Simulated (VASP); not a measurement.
# NaPt2I with PBE: from relaxation to properties

Wanted: the relaxed cell of NaPt2I and its properties. The steps: rough relaxation of the start cell, relaxing cell and atoms (PBE), single point with fields (PBE), band structure (PBE), total and projected DOS (PBE), zone-centre phonons (PBE), bands along the symmetry lines (PBE + SOC) and relaxing the atoms (PBE), changed input. The cell is invented: other elements were put on sites of a known structure type. It may not be a known or stable phase.

Method: PBE; plane waves and PAW (Na_pv, Pt, I), in the first sound run; inputs show where later runs differ, in VASP 6.6.1.

## (1) The structure

Before any relaxation, the start is as follows. The structure is trigonal, space group P-3m1 (No. 164). Conventional cell: a = 3.758 Å, b = 3.758 Å, c = 6.869 Å, α = 90.00°, β = 90.00°, γ = 120.00°. Nearest to Na lie 6 Pt at 2.84 Å and 2 I at 3.43 Å. Nearest to Pt lie 3 I at 2.70 Å and 3 Na at 2.84 Å. I has 6 Pt at 2.70 Å and 2 Na at 3.43 Å nearest. Farther neighbours and most contacts between anions are not listed.

## (2) Rough relaxation of the start cell

The start is only an estimate, so a cheap relaxation brings it near a minimum before any careful run. PBE, the usual starting point, adds the gradient of the density.

INCAR

```
SYSTEM = NaPt2I
PREC = Normal
ENCUT = 400
EDIFF = 1E-05
NELM = 60
ISMEAR = 0
SIGMA = 0.05
LREAL = .FALSE.
ALGO = Fast
GGA = PE
NBANDS = 23
LORBIT = 11
LWAVE = .FALSE.
LCHARG = .FALSE.
KPAR = 2
IBRION = 2
NSW = 40
ISIF = 3
EDIFFG = -0.04
```

POSCAR

```
NaPt2I
1.0
    3.7582914000      0.0000000000      0.0000000000
   -1.8791457000      3.2547758200      0.0000000000
    0.0000000000      0.0000000000      6.8686623400
Na Pt I
1 2 1
Direct
    0.0000000000      0.0000000000      0.5000000000
    0.3333333300      0.6666666700      0.2332690100
    0.6666666700      0.3333333300      0.7667309900
    0.0000000000      0.0000000000      0.0000000000
```

KPOINTS

```
Automatic mesh
0
Gamma
5 5 3
0 0 0
```

The projector-augmented-wave data sets are Na_pv, Pt and I (PBE family, release 64).

Started as:

```
> mpirun -np 2 vasp_std
```

What it wrote:

```text
[banner, memory and clock lines left out]
running    2 mpi-ranks, on    1 nodes
 distrk:  each k-point on    1 cores,    2 groups
 distr:  one band on    1 cores,    1 groups

 POSCAR found type information on POSCAR NaPtI
 POSCAR found :  3 types and       4 ions
 LDA part: xc-table for (Slater+PW92), standard interpolation
 POSCAR, INCAR and KPOINTS ok, starting setup
 FFT: planning ... GRIDC
 FFT: planning ... GRID_SOFT
 FFT: planning ... GRID
 WAVECAR not read
 entering main loop
       N       E                     dE             d eps       ncg     rms          rms(c)
DAV:   1     0.213710451917E+03    0.21371E+03   -0.13776E+04   552   0.121E+03
DAV:   2    -0.136095175726E+01   -0.21507E+03   -0.20194E+03   595   0.311E+02
DAV:   3    -0.131341290691E+02   -0.11773E+02   -0.11447E+02   678   0.715E+01
DAV:   4    -0.133742432475E+02   -0.24011E+00   -0.23989E+00   630   0.110E+01
DAV:   5    -0.133813942871E+02   -0.71510E-02   -0.71505E-02   742   0.187E+00    0.151E+01
RMM:   6    -0.126846059726E+02    0.69679E+00   -0.12193E+00   559   0.453E+00    0.112E+01
RMM:   7    -0.126608383934E+02    0.23768E-01   -0.35364E-01   560   0.257E+00    0.475E+00
RMM:   8    -0.126545321522E+02    0.63062E-02   -0.41972E-02   653   0.135E+00    0.457E-01
RMM:   9    -0.126541215795E+02    0.41057E-03   -0.11455E-02   750   0.694E-01    0.438E-01
RMM:  10    -0.126539779846E+02    0.14359E-03   -0.16356E-03   642   0.268E-01    0.125E-01
RMM:  11    -0.126539834693E+02   -0.54847E-05   -0.31759E-04   643   0.117E-01    0.493E-02
RMM:  12    -0.126539660940E+02    0.17375E-04   -0.78788E-05   631   0.568E-02    0.129E-02
RMM:  13    -0.126539663111E+02   -0.21711E-06   -0.14038E-05   352   0.260E-02
   1 F= -.12653966E+02 E0= -.12651651E+02  d E =-.126540E+02
 curvature:   0.00 expect dE= 0.000E+00 dE for cont linesearch  0.000E+00
 trial: gam= 0.00000 g(F)=  0.595E-06 g(S)=  0.382E+00 ort = 0.000E+00 (trialstep = 0.100E+01)
 search vector abs. value=  0.382E+00
 bond charge predicted
       N       E                     dE             d eps       ncg     rms          rms(c)
DAV:   1    -0.174819680024E+02   -0.48280E+01   -0.84267E+01   559   0.853E+01    0.175E+01
RMM:   2    -0.129321282161E+02    0.45498E+01   -0.14824E+01   553   0.243E+01    0.725E+00
RMM:   3    -0.128117793115E+02    0.12035E+00   -0.96350E-01   614   0.624E+00    0.465E+00
RMM:   4    -0.127527514539E+02    0.59028E-01   -0.28754E-01   656   0.359E+00    0.128E+00
RMM:   5    -0.127541195498E+02   -0.13681E-02   -0.45784E-02   733   0.134E+00    0.886E-01
RMM:   6    -0.127526672924E+02    0.14523E-02   -0.89575E-03   577   0.748E-01    0.351E-01
RMM:   7    -0.127526041176E+02    0.63175E-04   -0.35607E-03   608   0.392E-01    0.141E-01
RMM:   8    -0.127524901755E+02    0.11394E-03   -0.62907E-04   650   0.190E-01    0.549E-02
RMM:   9    -0.127525174852E+02   -0.27310E-04   -0.22040E-04   702   0.875E-02    0.419E-02
RMM:  10    -0.127525099566E+02    0.75286E-05   -0.57967E-05   544   0.471E-02
   2 F= -.12752510E+02 E0= -.12750473E+02  d E =-.985436E-01
[... from here on, the cycles between the ionic steps are left out ...]
   3 F= -.12776365E+02 E0= -.12774159E+02  d E =-.122398E+00
   4 F= -.12776328E+02 E0= -.12774134E+02  d E =-.122362E+00
   5 F= -.12803429E+02 E0= -.12802229E+02  d E =-.271001E-01
   6 F= -.12852323E+02 E0= -.12850390E+02  d E =-.759950E-01
   7 F= -.12930111E+02 E0= -.12928506E+02  d E =-.153782E+00
   8 F= -.12977611E+02 E0= -.12975735E+02  d E =-.201283E+00
   9 F= -.13157248E+02 E0= -.13155243E+02  d E =-.380920E+00
  10 F= -.12957294E+02 E0= -.12955485E+02  d E =-.180966E+00
  11 F= -.13030451E+02 E0= -.13028982E+02  d E =-.254122E+00
  12 F= -.13052859E+02 E0= -.13051011E+02  d E =-.224080E-01
  13 F= -.13122247E+02 E0= -.13119173E+02  d E =-.917959E-01
  14 F= -.13270371E+02 E0= -.13268168E+02  d E =-.239920E+00
  15 F= -.13563549E+02 E0= -.13561600E+02  d E =-.533099E+00
  16 F= -.13009441E+02 E0= -.13007480E+02  d E =0.210098E-01
  17 F= -.13548677E+02 E0= -.13546719E+02  d E =-.518226E+00
  18 F= -.13725091E+02 E0= -.13723115E+02  d E =-.176414E+00
  19 F= -.13817088E+02 E0= -.13815108E+02  d E =-.268411E+00
  20 F= -.13819174E+02 E0= -.13817195E+02  d E =-.270497E+00
  21 F= -.13893837E+02 E0= -.13891830E+02  d E =-.746626E-01
  22 F= -.13974740E+02 E0= -.13972686E+02  d E =-.155566E+00
  23 F= -.13978537E+02 E0= -.13976475E+02  d E =-.159363E+00
  24 F= -.13978661E+02 E0= -.13976597E+02  d E =-.159486E+00
  25 F= -.13978609E+02 E0= -.13976544E+02  d E =-.159434E+00
 curvature:  -1.98 expect dE=-0.572E-02 dE for cont linesearch -0.351E-04
 ZBRENT: bracketing found
 ZBRENT: accuracy reached
 trial: gam= 0.01598 g(F)=  0.294E-04 g(S)=  0.286E-02 ort =-0.205E-02 (trialstep = 0.631E+00)
 search vector abs. value=  0.288E-02
 bond charge predicted
       N       E                     dE             d eps       ncg     rms          rms(c)
DAV:   1    -0.139888331966E+02   -0.10223E-01   -0.21677E-01   552   0.397E+00    0.713E-01
RMM:   2    -0.139800600917E+02    0.87731E-02   -0.29029E-02   552   0.111E+00    0.283E-01
RMM:   3    -0.139793312949E+02    0.72880E-03   -0.18705E-03   579   0.263E-01    0.142E-01
RMM:   4    -0.139791623519E+02    0.16894E-03   -0.92002E-04   602   0.174E-01    0.484E-02
RMM:   5    -0.139791713822E+02   -0.90302E-05   -0.14863E-04   756   0.722E-02    0.424E-02
RMM:   6    -0.139791709599E+02    0.42231E-06   -0.30490E-05   419   0.356E-02
  26 F= -.13979171E+02 E0= -.13977105E+02  d E =-.562048E-03
 trial-energy change:   -0.000562  1 .order   -0.000639   -0.001802    0.000524
 step:   0.4649(harm=  0.4892)  dis= 0.00027  next Energy=   -13.979242 (dE=-0.633E-03)
 reached required accuracy - stopping structural energy minimisation
```

Wall time 76 s (2 MPI ranks of AMD EPYC 7R43, shared host); peak memory 0.25 GiB.

Lines that name or quote the potential files are left out of all logs, and their timing lines are given in words.

Parts of OUTCAR (step 2):

```text
ion  position               nearest neighbor table
   1  0.000  0.000  0.500-   2 2.84   3 2.84   2 2.84   3 2.84   3 2.84   2 2.84
   2  0.333  0.667  0.233-   4 2.70   4 2.70   4 2.70   1 2.84   1 2.84   1 2.84
   3  0.667  0.333  0.767-   4 2.70   4 2.70   4 2.70   1 2.84   1 2.84   1 2.84
   4  0.000  0.000  0.000-   2 2.70   3 2.70   2 2.70   3 2.70   3 2.70   2 2.70

  LATTYP: Found a hexagonal cell.
 ALAT       =     3.7582914000
 C/A-ratio  =     1.8276023887

 Subroutine GETGRP returns: Found 12 space group operations
 (whereof 12 operations were pure point group operations)

The static configuration has the point symmetry D_3d.

 Found     12 irreducible k-points:

   k-points           NKPTS =     12   k-points in BZ     NKDIM =     12   number of bands    NBANDS=     23

   dimension x,y,z NGX =    18 NGY =   18 NGZ =   36
   dimension x,y,z NGXF=    36 NGYF=   36 NGZF=   72

   ENCUT  =  400.0 eV  29.40 Ry    5.42 a.u.   6.13  6.13 11.20*2*pi/ulx,y,z

   NELECT =      34.0000    total number of electrons

 k-points in reciprocal lattice and weights: Automatic mesh
   0.00000000  0.00000000  0.00000000       0.013
   0.20000000  0.00000000  0.00000000       0.080
   0.40000000  0.00000000  0.00000000       0.080
   0.20000000  0.20000000  0.00000000       0.080
   0.40000000  0.20000000  0.00000000       0.080
   0.00000000  0.00000000  0.33333333       0.027
   0.20000000  0.00000000  0.33333333       0.080
   0.00000000  0.20000000  0.33333333       0.080
   0.40000000  0.00000000  0.33333333       0.080
   0.00000000  0.40000000  0.33333333       0.080
   0.20000000  0.20000000  0.33333333       0.160
   0.40000000  0.20000000  0.33333333       0.160

 average (electrostatic) potential at core
       1 -46.9661       2 -68.8140       3 -68.8140       4 -93.8268

 E-fermi :   4.4644

 k-point     1 :       0.0000    0.0000    0.0000
  band No.  band energies     occupation
    ...
     12       1.6984      2.00000
     13       1.6984      2.00000
     14       2.9994      2.00000
     15       2.9996      2.00000
     16       3.0939      2.00000
     17       5.9890      0.00000
     18       5.9897      0.00000
     19       6.1613      0.00000
     20       7.5084      0.00000
     21       7.5091      0.00000
    ...

 k-point     2 :       0.2000    0.0000    0.0000
  band No.  band energies     occupation
    ...
     13       2.7868      2.00000
     14       2.9944      2.00000
     15       3.1301      2.00000
     16       3.3231      2.00000
     17       4.0872      2.00000
     18       4.4888      0.48928
     19       6.2984      0.00000
     20       7.0000      0.00000
     21       7.6785      0.00000
     22       9.2722      0.00000
    ...

 k-point     3 :       0.4000    0.0000    0.0000
  band No.  band energies     occupation
    ...
     13       2.7410      2.00000
     14       2.9500      2.00000
     15       2.9655      2.00000
     16       3.3298      2.00000
     17       3.3646      2.00000
     18       4.6912      0.00000
     19       6.5772      0.00000
     20       6.7887      0.00000
     21       7.8392      0.00000
     22       9.2115      0.00000
    ...

  Total       -0.0962971     -0.0962971     -0.0525941      0.0000000      0.0000000      0.0000000
  in kB       -1.3151802     -1.3151802     -0.7183055      0.0000000      0.0000000      0.0000000
  external PRESSURE =      -1.1162220 kB  Pullay stress =       0.0000000 kB

  energy-cutoff  :      400.00
  volume of cell :      117.31
      direct lattice vectors                 reciprocal lattice vectors
     4.797100204  0.000000000 -0.000000000     0.208459269  0.120354015 -0.000000000
    -2.398550102  4.154410628  0.000000000    -0.000000000  0.240708030  0.000000000
     0.000000000 -0.000000000  5.886405200     0.000000000  0.000000000  0.169882970

 POSITION                                       TOTAL-FORCE (eV/Angst)
 -----------------------------------------------------------------------------------
      0.00000     -0.00000      2.94320        -0.000000      0.000000     -0.000000
     -0.00000      2.76961      0.14823        -0.000000      0.000000     -0.002639
      2.39855      1.38480      5.73817         0.000000     -0.000000      0.002639
      0.00000      0.00000      0.00000        -0.000000      0.000000     -0.000000
 -----------------------------------------------------------------------------------
    total drift:                                0.000000      0.000000      0.000000

  FREE ENERGIE OF THE ION-ELECTRON SYSTEM (eV)
  ---------------------------------------------------
  free  energy   TOTEN  =       -13.9791709599 eV

  energy  without entropy=      -13.9750389956  energy(sigma->0) =      -13.97710498

 reached required accuracy - stopping structural energy minimisation

 total charge
# of ion       s       p       d       tot
------------------------------------------
    1        0.041   5.970   0.000   6.010
    2        0.610   0.333   8.265   9.208
    3        0.610   0.333   8.265   9.208
    4        1.515   2.570   0.164   4.249
--------------------------------------------------
tot          2.776   9.206  16.693  28.675

[... 3 further parts left out ...]
```

CONTCAR:

```
NaPt2I
   1.00000000000000
     4.7971002035946189    0.0000000000000004   -0.0000000000000000
    -2.3985501017973094    4.1544106282125641    0.0000000000000000
     0.0000000000000000   -0.0000000000000000    5.8864052000940497
  Na              Pt              I
     1     2     1
Direct
     0.0000000000000000    0.0000000000000000    0.5000000000000000
     0.3333333300000021    0.6666666699999979    0.0251820541398315
     0.6666666699999979    0.3333333300000021    0.9748179458601686
     0.0000000000000000    0.0000000000000000    0.0000000000000000
```

The k-mesh is coarse for a metal. This relaxation is a rough one on cheap settings, only to bring the start near its minimum. After so large a change of volume the plane waves of the start cell no longer fit, so the final stress carries a basis-set error. The run keeps the 12 symmetry operations of its start, so it cannot find a distortion of lower symmetry.

The steps of the relaxation (22 of 26):

| step | energy less that of the first step (eV) | largest force (eV/Å) | pressure (GPa) | volume (Å³) |
| --- | --- | --- | --- | --- |
| 1 | 0.0000 | 0.0025 | 6.19 | 84.02 |
| 2 | -0.0985 | 0.6528 | -2.19 | 94.27 |
| 3 | -0.1224 | 0.4887 | 0.06 | 90.85 |
| 5 | -0.1495 | 0.4265 | -0.19 | 91.75 |
| 6 | -0.1984 | 0.2529 | -0.37 | 93.95 |
| 7 | -0.2761 | 0.2313 | -0.66 | 98.23 |
| 8 | -0.3236 | 0.5002 | -1.60 | 106.25 |
| 9 | -0.5033 | 1.2088 | -5.58 | 119.45 |
| 11 | -0.3765 | 1.0384 | -3.57 | 112.19 |
| 12 | -0.3989 | 1.0469 | -3.51 | 112.22 |
| 13 | -0.4683 | 1.1150 | -3.24 | 112.30 |
| 14 | -0.6164 | 1.1953 | -2.81 | 112.42 |
| 15 | -0.9096 | 1.1253 | -2.29 | 112.46 |
| 16 | -0.3555 | 0.0701 | -2.31 | 111.69 |
| 18 | -1.0711 | 0.5493 | -0.64 | 110.55 |
| 19 | -1.1631 | 0.1069 | 1.85 | 108.21 |
| 20 | -1.1652 | 0.0641 | 2.21 | 107.85 |
| 21 | -1.2399 | 0.0378 | 1.62 | 110.00 |
| 22 | -1.3208 | 0.0028 | 0.56 | 114.99 |
| 24 | -1.3247 | 0.0154 | 0.33 | 116.43 |
| 25 | -1.3246 | 0.0175 | 0.30 | 116.66 |
| 26 | -1.3252 | 0.0026 | -0.11 | 117.31 |

| cell as run | before | after | change |
| --- | --- | --- | --- |
| a (Å) | 3.758 | 4.797 | +27.6 % |
| b (Å) | 3.758 | 4.797 | +27.6 % |
| c (Å) | 6.869 | 5.886 | -14.3 % |
| volume (Å³/atom) | 21.01 | 29.33 | +39.6 % |

The atoms that moved most (Å, as changes of fractional coordinates times the final cell):

| atom | dx | dy | dz | length |
| --- | --- | --- | --- | --- |
| Pt3 | 0.000 | 0.000 | 1.225 | 1.225 |
| Pt2 | 0.000 | 0.000 | -1.225 | 1.225 |

Final coordinates:

```xyz
4
Lattice="4.7971 0.0000 0.0000 -2.3986 4.1544 0.0000 0.0000 0.0000 5.8864" Properties=species:S:1:pos:R:3 pbc="T T T"
Na    0.0000    0.0000    2.9432
Pt    0.0000    2.7696    0.1482
Pt    2.3986    1.3848    5.7382
I     0.0000    0.0000    0.0000
```

Numbers from this step:

| Property | Result |
| --- | --- |
| electrons | 34 |
| bands | 23 |
| irreducible k-points | 12 |
| symmetry operations | 12 |
| free energy (TOTEN) | -13.98 eV |
| energy at zero smearing | -13.98 eV |
| Fermi energy | 4.464 eV |
| pressure | -0.1116 GPa |
| metallic | yes |
| SCF cycles over all ionic steps | 218 |

It ends with a largest force of 0.003 eV/Å and a pressure of -0.11 GPa.

[end of part 1 of 5]

[Lines on the potential files, build, host, timing and source positions are cut from VASP's logs without a mark.]

[Logs are printed without paths, hosts, clocks, repeated set-up lines and the standing remarks that a program may print on its own settings, such as how far it seeks lower states.]

[Hosts, paths, dates, database ids (printed as entryN), source tags and the programs' standing remarks are cut or masked in the printed files.]

[A measured line is paired with the nearest computed mode of its activity, which favours agreement.]

[In band tables of VASP the shares of atoms and orbitals are scaled to a sum of 1 inside the atoms' spheres.]
